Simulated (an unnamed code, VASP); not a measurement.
# Cross-check of MgTe between VASP and the unnamed code

Wanted: the spread between two codes on one cell, functional and k mesh. The cell is taken from a series of runs on this material, whose earlier steps may have relaxed, scaled, displaced or heated it; both programs get it as it stands.

Main program and level: unnamed code; plane waves, with VASP 6.6.1 beside it; PBE.

## (1) Starting point

The structure is cubic, space group F-43m (No. 216). The conventional cell has a = 6.377 Å, b = 6.377 Å, c = 6.377 Å, α = 90.00°, β = 90.00°, γ = 90.00°. Nearest to Te lie 4 Mg at 2.76 Å. Mg has 4 Te at 2.76 Å nearest. Farther neighbours and most contacts between anions are not listed.

Structure file:

```cif
data_structure
_symmetry_space_group_name_H-M 'F-43m'
_symmetry_Int_Tables_number 216
_cell_length_a 6.3766
_cell_length_b 6.3766
_cell_length_c 6.3766
_cell_angle_alpha 90.000
_cell_angle_beta 90.000
_cell_angle_gamma 90.000
_cell_volume 259.28
loop_
_atom_site_label
_atom_site_type_symbol
_atom_site_symmetry_multiplicity
_atom_site_Wyckoff_symbol
_atom_site_fract_x
_atom_site_fract_y
_atom_site_fract_z
_atom_site_occupancy
Te1 Te 4 d 0.25000 0.25000 0.75000 1
Mg1 Mg 4 a 0.00000 0.00000 0.00000 1
```

## (2) the unnamed code: single point, PBE

The unnamed code runs on its default PAW (the set named soft_2) files.

A single point takes one fixed geometry, so differences don't come from the geometry; what else differs is listed under the comparison.

Input file input.yaml:

```yaml
crystal:
  lattice:
    - [0.0, 3.1883178095, 3.1883178095]
    - [3.1883178095, 0.0, 3.1883178095]
    - [3.1883178095, 3.1883178095, 0.0]
  atoms:
    - { symbol: Te, position: [0.25, 0.25, 0.25] }
    - { symbol: Mg, position: [0.0, 0.0, 0.0] }
kpoints:
  mp_grid: { grid: [7, 7, 7] }
scf:
  occupations: { method: fixed }
hamiltonian:
  xc: pbe
  pseudopotentials: { kind: paw }
output:
  optics:
    e_range: [0, 14]
    de: 0.05
    sigma: 0.1
    nscf_kmesh: { grid: [6, 6, 6] }
    bands: { spectra_wanted_up_to: 14 }
```

On the command line:

```console
dft run input.yaml --threads 4 --pin off --max-ram 8192MiB --backend cpu --events-out ev --progress --plain --runs-dir out
```

Numbers of over 12 decimals in the logs are rounded to 6 here.

Output:

```text
Engine: dft, x86_64-unknown-linux-gnu
Pseudopotentials: kind: paw
Pseudopotential: Te, paw, valence charge 16, recommended cutoff 420 eV (normal), Te.paw
Pseudopotential: Mg, paw, valence charge 10, recommended cutoff 420 eV (normal), Mg.paw
Functional definition: PBE
  parameter kappa = 0.804
  parameter beta = 0.066725
  exchange = pbe_x(kappa = kappa, mu = beta*pi^2/3)
  correlation = pbe_c(beta = beta)
Crystal: 2 atoms, lattice volume = 64.821 Å³
Basis set: ecut = 420 eV, 1243 PW (Γ)
Bands: 17, of which v1, the nominal top of the filled ones, is band 13 counted from 1 (12 counted from 0)
Symmetry: 24 space group operations
Space group: F-43m (ITA 216), of the structure as read, at distance tolerance 4.0e-5 Å
k-points: 20 of 343 (time reversal used)
Non-local potential: Te, projectors of the file, l = 0: 2, l = 1: 2, l = 2: 2, l = 3: 2
Non-local potential: Mg, projectors of the file, l = 0: 3, l = 1: 2, l = 2: 1
PAW form: soft (Blöchl's): semilocal exchange-correlation on the pseudo side does not see the compensation charge
PAW one-centre angular grid: Te, 590 points (default); XC on 64 Gauss nodes
PAW one-centre angular grid: Mg, 110 points (default); XC on 64 Gauss nodes
Initial density: superposition of atomic densities (neutral atoms: chi_scale 0, normalization atom), corrected by the library's trained network
Initial wavefunctions: pseudopotential atomic-orbital guess
Functional: x = pbe(κ = 0.804, μ = 0.219515), c = pbe(β = 0.066725)
SCF iter   1: F=—  HF=-8905.495928 eV  |F-HF|=—  |Δ(HF+E_count)|=         —  Δρ=8.27e-4  dr2=7.60e-4  ethr=1.77e-3  ⟨swp⟩=5.0  Hψ=1543  notcnv=0  defer=36
preconditioner: auto → none  [insulator: Δε(μ)=2.595 eV  Ē_g=9.304 eV  n_scr=14 (ndim 8)  ℏωp=13.0 eV  f_vac=0.101  ε∞_Penn≈3.0]
SCF iter   2: F=—  HF=-8905.494240 eV  |F-HF|=—  |Δ(HF+E_count)|=   1.69e-3  Δρ=3.56e-4  dr2=7.93e-5  ethr=2.92e-6  ⟨swp⟩=2.5  Hψ=796  notcnv=0  defer=36
SCF iter   3: F=—  HF=-8905.494235 eV  |F-HF|=—  |Δ(HF+E_count)|=   5.92e-6  Δρ=1.07e-4  dr2=5.14e-6  ethr=3.05e-7  ⟨swp⟩=2.0  Hψ=607  notcnv=0  defer=36
SCF iter   4: F=—  HF=-8905.494240 eV  |F-HF|=—  |Δ(HF+E_count)|=   5.10e-6  Δρ=4.44e-5  dr2=8.99e-7  ethr=1.98e-8  ⟨swp⟩=2.0  Hψ=520  notcnv=0  defer=23
SCF iter   5: F=—  HF=-8905.494240 eV  |F-HF|=—  |Δ(HF+E_count)|=   7.07e-7  Δρ=8.35e-6  dr2=4.01e-8  ethr=3.46e-9  ⟨swp⟩=2.0  Hψ=420  notcnv=0  defer=1
SCF iter   6: F=—  HF=-8905.494240 eV  |F-HF|=—  |Δ(HF+E_count)|=   4.47e-8  Δρ=1.04e-6  dr2=4.59e-10  ethr=1.54e-10  ⟨swp⟩=2.6  Hψ=572  notcnv=0  defer=1
SCF iter   7: F=-8905.494240 eV  HF=-8905.494240 eV  |F-HF|=3.64e-12  |Δ(HF+E_count)|=   1.30e-9  Δρ=1.58e-7  dr2=9.33e-12  ethr=1.00e-12  ⟨swp⟩=4.8  Hψ=1667  notcnv=0
SCF 1 converged in 7 iterations: F = -8905.494240 eV  dr2 = 9.33e-12
  greatest PAW one-centre occupation: 1.000 electrons in one spin orbital (limit 2), on the Mg atom at site 1 (counted from 0), in its partial waves of l = 0
NSCF: frozen V_eff on 16 k-points
NSCF: frozen V_eff on 1 k-points
[...]
output.optics: what the bands over the 33 summed would add to eps1, eps2 and the energy-loss function is held between a lower and an upper bound (8 Lanczos steps). eps1, eps2 and their loss function (loss_summed_bands) are given on every row as the summed bands alone make them. Along an axis, on a row where the two bounds hold the loss function to about 1 % of the greater of itself and 0.5 % of |1/eps|, its cell (loss_completed) is given, with the completed eps1 and eps2 that it is formed of (a cell that is left empty reads nan in the table and null in the record). The two bounds hold it so along every axis on all 281 rows up to 14.000 eV. [rest of the remark cut]
SCF converged after 7 iterations
Free energy (F): -8905.494240 eV
Harris-Foulkes:  -8905.494240 eV  (|F-HF|=3.64e-12)
Internal energy: -8905.494240 eV  (E = F + TS)
E sigma→0 (E₀):  -8905.494240 eV
Fermi energy:    4.697290 eV
--- Per-component energies (eV) ---
  E_band       = -658.003633
  E_kinetic    = 257.074535
  E_local      = -3263.710878  (includes V_loc(G=0)·N_el)
  E_nonlocal   = -214.032751
  E_hartree    = 1557.113846
  E_xc         = -153.618337
  E_vxc        = -142.021387  (∫ρ·V_xc dr)
  E_paw        = -4955.652860  (= ΣΔE_a)
  E_vpaw       = -409.540670  (= ΣTr[D̂ρ^β])
  E_aug_tail   = -0.000204  (compensation charges beyond the density's cutoff)
  E_ewald      = -2132.667592
  E_smearing   = -0.000000  (= −TS)
  E_closure    = -0.000000  (closes the sum)
  Σ components = -8905.494240   (vs F -8905.494240, Δ=0.00e0)
--- Band table (eV; the first three rows and the last of 20) ---
  k-point 0: bands = [... 9 lower, -5.6287, 4.6973, 4.6973, 4.6973, 7.3022, 10.2293, 10.2293, 10.2293]
  k-point 1: bands = [... 9 lower, -5.5238, 3.7182, 4.6027, 4.6027, 8.0591, 10.2212, 10.4453, 10.4453]
  k-point 2: bands = [... 9 lower, -5.2634, 2.3327, 4.4132, 4.4132, 8.2509, 10.5262, 10.5262, 11.3159]
  k-point 19: bands = [... 9 lower, -4.7740, 1.8902, 2.6355, 3.4375, 8.9168, 10.3820, 11.3430, 11.6856]
```

Run time: 13 s. Hardware: 4 threads of AMD EPYC (Zen 3), shared host; peak memory 0.61 GiB.

Reading the cycles: dr2 is the Hartree energy of the density residual (eV), the measure of convergence; HF is the Harris–Foulkes estimate of the energy, which meets the free energy F at convergence.

## (3) VASP: single point, PBE

The same cell, functional and mesh now go to VASP, with its own data sets.

Lines of VASP's logs that name or quote its potential files are left out.

Input file INCAR:

```
SYSTEM = MgTe
PREC = Accurate ; ENCUT = 520
EDIFF = 1E-7 ; ISMEAR = 0
SIGMA = 0.01 ; LREAL = .False.
LASPH = .True. ; NELM = 60
ALGO = Normal ; ISIF = 2
LWAVE = .False. ; LCHARG = .False.
GGA = PE ; NBANDS = 11
```

Input file POSCAR:

```
MgTe
1.0
    0.0000000000      3.1883178095      3.1883178095
    3.1883178095      0.0000000000      3.1883178095
    3.1883178095      3.1883178095      0.0000000000
Te Mg
1 1
Direct
    0.2500000000      0.2500000000      0.2500000000
    0.0000000000      0.0000000000      0.0000000000
```

Input file KPOINTS:

```
regular mesh
0
Gamma
  7 7 7
  0 0 0
```

Potentials, in the order of the species: Te and Mg (PBE family, release 64).

On the command line:

```console
mpirun -np 1 vasp_std > vasp.out
```

Output:

```text
[banner, memory and clock lines left out]
POSCAR found type information on POSCAR TeMg
 POSCAR found :  2 types and       2 ions
 LDA part: xc-table for (Slater+PW92), standard interpolation
 POSCAR, INCAR and KPOINTS ok, starting setup
 FFT: planning ... GRIDC
 FFT: planning ... GRID_SOFT
 FFT: planning ... GRID
 WAVECAR not read
 entering main loop
N       E                     dE             d eps       ncg     rms          rms(c)
DAV:   1     0.218846308024E+02    0.21885E+02   -0.30816E+03   440   0.555E+02
DAV:   2    -0.510731327734E+01   -0.26992E+02   -0.25803E+02   538   0.790E+01
DAV:   3    -0.654009545385E+01   -0.14328E+01   -0.14309E+01   563   0.206E+01
DAV:   4    -0.655926113358E+01   -0.19166E-01   -0.19165E-01   510   0.277E+00
DAV:   5    -0.655977942154E+01   -0.51829E-03   -0.51828E-03   544   0.439E-01    0.293E+00
DAV:   6    -0.639557973356E+01    0.16420E+00   -0.28529E-01   470   0.186E+00    0.193E+00
DAV:   7    -0.637149822295E+01    0.24082E-01   -0.19269E-01   509   0.163E+00    0.974E-01
DAV:   8    -0.637480741650E+01   -0.33092E-02   -0.11213E-02   473   0.503E-01    0.209E-01
DAV:   9    -0.637470136900E+01    0.10605E-03   -0.42998E-04   497   0.107E-01    0.872E-02
DAV:  10    -0.637484338067E+01   -0.14201E-03   -0.27864E-04   476   0.786E-02    0.444E-02
DAV:  11    -0.637483428160E+01    0.90991E-05   -0.30108E-05   511   0.199E-02    0.543E-03
DAV:  12    -0.637483580820E+01   -0.15266E-05   -0.51236E-06   500   0.100E-02    0.700E-03
DAV:  13    -0.637483591016E+01   -0.10196E-06   -0.62882E-07   518   0.333E-03    0.150E-03
DAV:  14    -0.637483589384E+01    0.16315E-07   -0.37269E-08   473   0.101E-03
   1 F= -.63748359E+01 E0= -.63748359E+01  d E =-.383007E-22
```

Hardware: 1 MPI rank of an x86-64 processor (model not recorded), shared host.

OUTCAR, selected parts (step 3):

```text
 ion  position               nearest neighbor table
   1  0.250  0.250  0.250-   2 2.76   2 2.76   2 2.76   2 2.76
   2  0.000  0.000  0.000-   1 2.76   1 2.76   1 2.76   1 2.76

----------------------------------------------------------------------------------------

  volume of cell :      64.8209

  direct lattice vectors                    reciprocal lattice vectors
     0.000000000  3.188317809  3.188317809    -0.156822510  0.156822510  0.156822510
     3.188317809  0.000000000  3.188317809     0.156822510 -0.156822510  0.156822510
     3.188317809  3.188317809  0.000000000     0.156822510  0.156822510 -0.156822510

 Following reciprocal coordinates:
            Coordinates               Weight
  0.000000  0.000000  0.000000      1.000000
  0.142857  0.000000  0.000000      8.000000
  0.285714  0.000000  0.000000      8.000000
  0.428571  0.000000  0.000000      8.000000
  0.142857  0.142857  0.000000      6.000000
  0.285714  0.142857  0.000000     24.000000
  0.428571  0.142857  0.000000     24.000000
 -0.428571  0.142857  0.000000     24.000000
 -0.285714  0.142857  0.000000     24.000000
 -0.142857  0.142857  0.000000     12.000000
  0.285714  0.285714  0.000000      6.000000
  0.428571  0.285714  0.000000     24.000000
 -0.428571  0.285714  0.000000     24.000000
 -0.285714  0.285714  0.000000     12.000000
  0.428571  0.428571  0.000000      6.000000
 -0.428571  0.428571  0.000000     12.000000
  0.428571  0.285714  0.142857     24.000000
 -0.428571  0.285714  0.142857     48.000000
 -0.428571  0.428571  0.142857     24.000000
 -0.285714  0.428571  0.142857     24.000000
   k-points           NKPTS =     20   k-points in BZ     NKDIM =     20   number of bands    NBANDS=     11
   number of dos      NEDOS =    301   number of ions     NIONS =      2
   total plane-waves  NPLWV =  46656
   dimension x,y,z NGX =    36 NGY =   36 NGZ =   36
   dimension x,y,z NGXF=    72 NGYF=   72 NGZF=   72
   ions per type =               1   1
   NGX,Y,Z   is equivalent  to a cutoff of  13.27, 13.27, 13.27 a.u.
[...]
11      10.9970      0.00000

 k-point     4 :       0.4286    0.0000    0.0000
  band No.  band energies     occupation
      1      -7.5450      2.00000
      2      -1.0751      2.00000
      3       1.7487      2.00000
      4       1.7487      2.00000
      5       5.5103      0.00000
      6       7.7456      0.00000
      7       7.7456      0.00000
      8       9.5681      0.00000
      9      11.6868      0.00000
     10      11.9929      0.00000
     11      11.9929      0.00000

 k-point     5 :       0.1429    0.1429    0.0000
  band No.  band energies     occupation
      1      -8.0121      2.00000
      2       1.2005      2.00000
      3       1.8679      2.00000
      4       1.8679      2.00000
      5       5.9122      0.00000
      6       6.9888      0.00000
      7       8.2941      0.00000
      8       8.2941      0.00000
      9       9.2571      0.00000
     10      11.0835      0.00000
     11      12.1746      0.00000

 k-point     6 :       0.2857    0.1429    0.0000
  band No.  band energies     occupation
      1      -7.8021      2.00000
      2       0.1518      2.00000
      3       1.6288      2.00000
      4       1.6294      2.00000
      5       6.3004      0.00000
      6       7.0856      0.00000
      7       8.1686      0.00000
      8       8.6806      0.00000
      9       9.8695      0.00000
     10      11.2803      0.00000
     11      12.2662      0.00000

------------------------ aborting loop because EDIFF is reached ----------------------------------------

  FORCE on cell =-STRESS in cart. coord.  units (eV):
  Direction    XX          YY          ZZ          XY          YZ          ZX
  --------------------------------------------------------------------------------------
  augment   -26.02889   -26.02889   -26.02889    -0.00000    -0.00000    -0.00000
  -------------------------------------------------------------------------------------
  Total        0.9609718      0.9609718      0.9609718      0.0000000      0.0000000     -0.0000000
  in kB       23.7523412     23.7523412     23.7523412      0.0000000      0.0000000     -0.0000000
  external PRESSURE =      23.7523412 kB  Pullay stress =       0.0000000 kB

 VOLUME and BASIS-vectors are now :
 -----------------------------------------------------------------------------
  energy-cutoff  :      520.00
  volume of cell :       64.82
      direct lattice vectors                 reciprocal lattice vectors
     0.000000000  3.188317809  3.188317809    -0.156822510  0.156822510  0.156822510
     3.188317809  0.000000000  3.188317809     0.156822510 -0.156822510  0.156822510
     3.188317809  3.188317809  0.000000000     0.156822510  0.156822510 -0.156822510

 POSITION                                       TOTAL-FORCE (eV/Angst)
 -----------------------------------------------------------------------------------
      1.59416      1.59416      1.59416        -0.000000     -0.000000     -0.000000
      0.00000      0.00000      0.00000         0.000000      0.000000      0.000000
 -----------------------------------------------------------------------------------
    total drift:                               -0.000000     -0.000000     -0.000000

  FREE ENERGIE OF THE ION-ELECTRON SYSTEM (eV)
  ---------------------------------------------------
  free  energy   TOTEN  =        -6.3748358938 eV

  energy  without entropy=       -6.3748358938  energy(sigma->0) =       -6.37483589

[... 14 further parts left out ...]
```

The run ends at a pressure of 2.38 GPa.

## (4) Differences

Known differences besides the potentials themselves: fixed occupations in the unnamed code, narrow Gaussian smearing in VASP; the data sets hold 26 valence electrons in the unnamed code (on its default PAW (the set named soft_2) files) and 8 in VASP; the cutoff is 420 eV in the unnamed code and 520 eV in VASP. Total energies have different zeros and are not compared.

Compared:

```csv
quantity,unnamed code,VASP,difference
gap on the k mesh (eV),2.605,2.596,+0.009
```

A gap on the mesh is an upper bound, since the band edges may lie between its points.

## (5) Summary of results

| Property | Result |
| --- | --- |
| difference in gap on the k mesh (single point, PBE) | 0.0086 eV |

In words: The difference in gap on the k mesh is 0.0086 eV (single point, PBE), within the 0.08 eV picked in this series as the mark of a large difference. The data sets hold unlike numbers of valence electrons (26 in the unnamed code and 8 in VASP), so part of the differences may come from the potentials. How closely two codes agree says nothing of how well the functional describes the real material.

[Lines on the potential files, build, host, timing and source positions are cut from VASP's logs without a mark.]

[Logs are printed without paths, hosts, clocks, repeated set-up lines and the standing remarks that a program may print on its own settings, such as how far it seeks lower states.]

[Hosts, paths, dates, database ids (printed as entryN), source tags and the programs' standing remarks are cut or masked in the printed files.]

[VASP runs that did not converge can be left out without a line of their own.]
